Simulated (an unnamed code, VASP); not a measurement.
# CuTe in two plane-wave programs, part 2 of 2

One calculation is typed for both programs; each brings its own data sets. How far apart do they land? Of the first pair: The structure shown is the start of the unnamed-code relaxation below; VASP solves that cell, so the two are compared at the walk's first step.

VASP 6.6.1 and the unnamed code.

So far: Set-up; the unnamed code: relaxation, LDA; VASP: single point, LDA, start cell, pair 1.

## (3) VASP: single point, LDA, start cell, pair 1 (continued)

Level of this step: LDA, no spin polarisation; plane waves and PAW (Te, Cu) (VASP).

Numbers of over 12 decimals in the logs are rounded to 6 here.

Parts of OUTCAR (step 3):

```text
ion  position               nearest neighbor table
   1  0.000  0.000  0.368-   3 2.57   4 2.57   4 2.57   3 2.57
   2  0.500  0.500  0.262-   3 2.57   4 2.57   3 2.57   4 2.57
   3  0.500  0.000  0.315-   1 2.57   1 2.57   2 2.57   2 2.57
   4  0.000  0.500  0.315-   1 2.57   1 2.57   2 2.57   2 2.57

  LATTYP: Found a simple tetragonal cell.
 ALAT       =     4.0172320000
 C/A-ratio  =     7.5208830359

 Subroutine GETGRP returns: Found 16 space group operations
 (whereof  8 operations were pure point group operations)

The static configuration has the point symmetry C_4v.
 The point group associated with its full space group is D_4h.

 Found     10 irreducible k-points:

   k-points           NKPTS =     10   k-points in BZ     NKDIM =     10   number of bands    NBANDS=     23

   dimension x,y,z NGX =    30 NGY =   30 NGZ =  240
   dimension x,y,z NGXF=    60 NGYF=   60 NGZF=  480

   ENCUT  =  520.0 eV  38.22 Ry    6.18 a.u.   7.47  7.47 56.18*2*pi/ulx,y,z

   NELECT =      34.0000    total number of electrons

 k-points in reciprocal lattice and weights: Automatic mesh
   0.00000000  0.00000000  0.00000000       0.028
   0.16666667  0.00000000  0.00000000       0.111
   0.33333333  0.00000000  0.00000000       0.111
   0.50000000  0.00000000  0.00000000       0.056
   0.16666667  0.16666667  0.00000000       0.111
   0.33333333  0.16666667  0.00000000       0.222
   0.50000000  0.16666667  0.00000000       0.111
   0.33333333  0.33333333  0.00000000       0.111
   0.50000000  0.33333333  0.00000000       0.111
   0.50000000  0.50000000  0.00000000       0.028

 dipolmoment           0.000000      0.000000      0.000001 electrons x Angstroem

 average (electrostatic) potential at core
       1 -98.1599       2 -98.1599       3 -75.2536       4 -75.2536

 E-fermi :  -3.3715

 k-point     1 :       0.0000    0.0000    0.0000
  band No.  band energies     occupation
    ...
     12      -5.5818      2.00000
     13      -5.2339      2.00000
     14      -4.5030      2.00000
     15      -4.5030      2.00000
     16      -3.4928      1.83747
     17      -2.2395      0.00000
     18      -2.2395      0.00000
     19      -0.0442      0.00000
     20       0.1295      0.00000
     21       0.6257      0.00000
    ...

 k-point     2 :       0.1667    0.0000    0.0000
  band No.  band energies     occupation
    ...
     12      -5.6487      2.00000
     13      -5.4884      2.00000
     14      -5.3214      2.00000
     15      -4.1091      2.00000
     16      -3.4404      1.59728
     17      -3.1636      0.03077
     18      -2.2506      0.00000
     19       0.2802      0.00000
     20       0.6729      0.00000
     21       1.4998      0.00000
    ...

 k-point     3 :       0.3333    0.0000    0.0000
  band No.  band energies     occupation
    ...
     13      -5.8356      2.00000
     14      -5.8293      2.00000
     15      -3.9361      1.99998
     16      -3.5240      1.90954
     17      -3.4164      1.42101
     18      -2.3677      0.00000
     19       0.2238      0.00000
     20       1.1892      0.00000
     21       1.4023      0.00000
     22       2.4148      0.00000
    ...

  Total       -3.1816166     -3.1816166     -0.0805115      0.0000000      0.0000000      0.0000000
  in kB      -10.4546344    -10.4546344     -0.2645567      0.0000000      0.0000000      0.0000000
  external PRESSURE =      -7.0579418 kB  Pullay stress =       0.0000000 kB

  energy-cutoff  :      520.00
  volume of cell :      487.58
      direct lattice vectors                 reciprocal lattice vectors
     4.017232000  0.000000000  0.000000000     0.248927620  0.000000000  0.000000000
     0.000000000  4.017232000  0.000000000     0.000000000  0.248927620  0.000000000
     0.000000000  0.000000000 30.213132000     0.000000000  0.000000000  0.033098191

 POSITION                                       TOTAL-FORCE (eV/Angst)
 -----------------------------------------------------------------------------------
      0.00000      0.00000     11.10972         0.000000     -0.000000     -0.019102
      2.00862      2.00862      7.90316         0.000000      0.000000      0.019102
      2.00862      0.00000      9.50644        -0.000000     -0.000000      0.000000
      0.00000      2.00862      9.50644         0.000000     -0.000000      0.000000
 -----------------------------------------------------------------------------------
    total drift:                                0.000000     -0.000000      0.000085

  FREE ENERGIE OF THE ION-ELECTRON SYSTEM (eV)
  ---------------------------------------------------
  free  energy   TOTEN  =       -16.4641946922 eV

  energy  without entropy=      -16.4299390847  energy(sigma->0) =      -16.44706689

 vacuum level on the upper side and lower side of the slab         2.083         2.083

 total charge
# of ion       s       p       d       tot
------------------------------------------
    1        1.384   1.949   0.051   3.384
    2        1.384   1.949   0.051   3.384
    3        0.417   0.389   9.180   9.986
    4        0.417   0.389   9.180   9.986
--------------------------------------------------
tot          3.601   4.677  18.462  26.739

[... 3 further parts left out ...]
```

This run has no spin polarisation, so a moment on Cu, if there is one, isn't seen.

## (4) Differences

Known differences besides the potentials themselves: the two LDA forms differ slightly; the unnamed code cuts the interaction across the vacuum, VASP repeats the sheet with a dipole correction (LDIPOL); the data sets hold 70 valence electrons in the unnamed code (on its default PAW (the set named soft_2) files) and 34 in VASP; the cutoff is 420 eV in the unnamed code and 520 eV in VASP; VASP's log shows a relativistic correction to its local exchange, the unnamed code's none. Total energies have different zeros and are not compared.

The largest component of a force difference here is 44 meV/Å. Where the cell holds vacuum, a pressure given here is an average over it and none of the material.

## (5) the unnamed code: relaxation, LDA

This run makes the geometry at which the two programs are then compared.

The structure compared here is the end of the unnamed-code relaxation.

This is the run of step 2 again, met here at its other cell.

## (6) VASP: single point, LDA, relaxed cell, pair 2

The same cell, functional (in two slightly different forms), mesh and smearing now go to VASP, with its own data sets.

File INCAR:

```
SYSTEM = CuTe
PREC = Accurate
ENCUT = 520
EDIFF = 1E-06
NELM = 120
ISMEAR = -1
SIGMA = 0.05
LREAL = .FALSE.
ALGO = Normal
GGA = CA
NBANDS = 23
LASPH = .TRUE.
LORBIT = 11
LWAVE = .FALSE.
LCHARG = .FALSE.
ISIF = 2
LDIPOL = .TRUE.
IDIPOL = 3
DIPOL = 0.5 0.5 0.315
LVHAR = .TRUE.
GGA_COMPAT = .FALSE.
NELMDL = -8
```

File POSCAR:

```
CuTe
1.0
    3.6202299837      0.0000000000      0.0000000000
    0.0000000000      3.6202299837      0.0000000000
    0.0000000000      0.0000000000     30.2131321834
Te Cu
2 2
Direct
    0.0000000000      0.0000000000      0.3745611120
    0.5000000000      0.5000000000      0.2547308388
    0.5000000000      0.0000000000      0.3146459754
    0.0000000000      0.5000000000      0.3146459754
```

File KPOINTS:

```
Automatic mesh
0
Gamma
6 6 1
0 0 0
```

Potentials, in the order of the species: Te and Cu (LDA family, release 64).

The run is started by

```sh
mpirun -np 1 vasp_std
```

Output:

```text
[... set-up lines as in an earlier step ...]
 entering main loop
       N       E                     dE             d eps       ncg     rms          rms(c)
DAV:   1     0.256494934214E+03    0.25649E+03   -0.11000E+04   460   0.112E+03
DAV:   2     0.584420317578E+01   -0.25065E+03   -0.23368E+03   509   0.273E+02
DAV:   3    -0.179126904015E+02   -0.23757E+02   -0.23123E+02   688   0.101E+02
DAV:   4    -0.189759245747E+02   -0.10632E+01   -0.10472E+01   625   0.238E+01
[...]
DAV:  25    -0.168678218591E+02   -0.32032E-05   -0.12019E-06   415   0.817E-03    0.674E-03
DAV:  26    -0.168678238226E+02   -0.19635E-05   -0.27955E-07   370   0.996E-03    0.376E-03
DAV:  27    -0.168678247876E+02   -0.96503E-06   -0.27167E-07   391   0.175E-02
   1 F= -.16867825E+02 E0= -.16856358E+02  d E =-.229338E-01
```

Hardware: 1 MPI rank of AMD EPYC 9R45 (Zen 5), shared host.

Parts of OUTCAR (step 6):

```text
  Total        0.1253704      0.1253704      0.2281835      0.0000000      0.0000000      0.0000000
  in kB        0.5072681      0.5072681      0.9232656      0.0000000      0.0000000      0.0000000
  external PRESSURE =       0.6459339 kB  Pullay stress =       0.0000000 kB

 POSITION                                       TOTAL-FORCE (eV/Angst)
 -----------------------------------------------------------------------------------
      0.00000      0.00000     11.31666         0.000000     -0.000000      0.069177
      1.81011      1.81011      7.69622         0.000000      0.000000     -0.069177
      1.81011      0.00000      9.50644         0.000000     -0.000000     -0.000000
      0.00000      1.81011      9.50644         0.000000      0.000000     -0.000000
 -----------------------------------------------------------------------------------
    total drift:                                0.000000      0.000000      0.000110

  FREE ENERGIE OF THE ION-ELECTRON SYSTEM (eV)
  ---------------------------------------------------
  free  energy   TOTEN  =       -16.8678247876 eV

  energy  without entropy=      -16.8448909518  energy(sigma->0) =      -16.85635787

[... 1 part as in an earlier step ...]

[... 2 further parts left out ...]
[key lines of the parts left out:]
E-fermi :  -2.4505
```

## (7) Comparison

What differs besides the data sets and the points named for the pairs above, as far as they apply: the data sets hold 70 valence electrons in the unnamed code (on its default PAW (the set named soft_2) files) and 34 in VASP. Total energies have different zeros and are not compared.

Forces (eV/Å; atoms numbered as in POSCAR):

```
atom      unnamed x, y, z          VASP x, y, z
 Te1  0.000, 0.000, 0.000   0.000, 0.000, 0.069
 Te2  0.000, 0.000, 0.000  0.000, 0.000, -0.069
 Cu3  0.000, 0.000, 0.000   0.000, 0.000, 0.000
 Cu4  0.000, 0.000, 0.000   0.000, 0.000, 0.000
```

The forces differ by 28 meV/Å r.m.s., where the r.m.s. force is 0.000 eV/Å in the unnamed code and 0.028 eV/Å in VASP: the atoms lie near their places of rest in the unnamed code, so a percentage would say little (all taken over all components). Where the cell holds vacuum, a pressure given here is an average over it and none of the material.

## (8) Results

| Property | Result |
| --- | --- |
| r.m.s. force difference (single point, LDA, start cell, pair 1) | 18 meV/Å |
| r.m.s. force difference (single point, LDA, relaxed cell, pair 2) | 28 meV/Å |

What this shows: The r.m.s. force difference is 28 meV/Å (single point, LDA, relaxed cell, pair 2), beyond the 12 meV/Å picked in this series as the mark of a large difference. The data sets hold unlike numbers of valence electrons (70 in the unnamed code and 34 in VASP), so part of the differences may come from the potentials. What causes the difference of the single point, LDA, start cell, pair 1 pair stays open here. What causes the difference of the single point, LDA, relaxed cell, pair 2 pair stays open here. How closely two codes agree says nothing of how well the functional describes the real material.

[Lines on the potential files, build, host, timing and source positions are cut from VASP's logs without a mark.]

[Logs are printed without paths, hosts, clocks, repeated set-up lines and the standing remarks that a program may print on its own settings, such as how far it seeks lower states.]

[Hosts, paths, dates, database ids (printed as entryN), source tags and the programs' standing remarks are cut or masked in the printed files.]

[VASP runs that did not converge can be left out without a line of their own.]
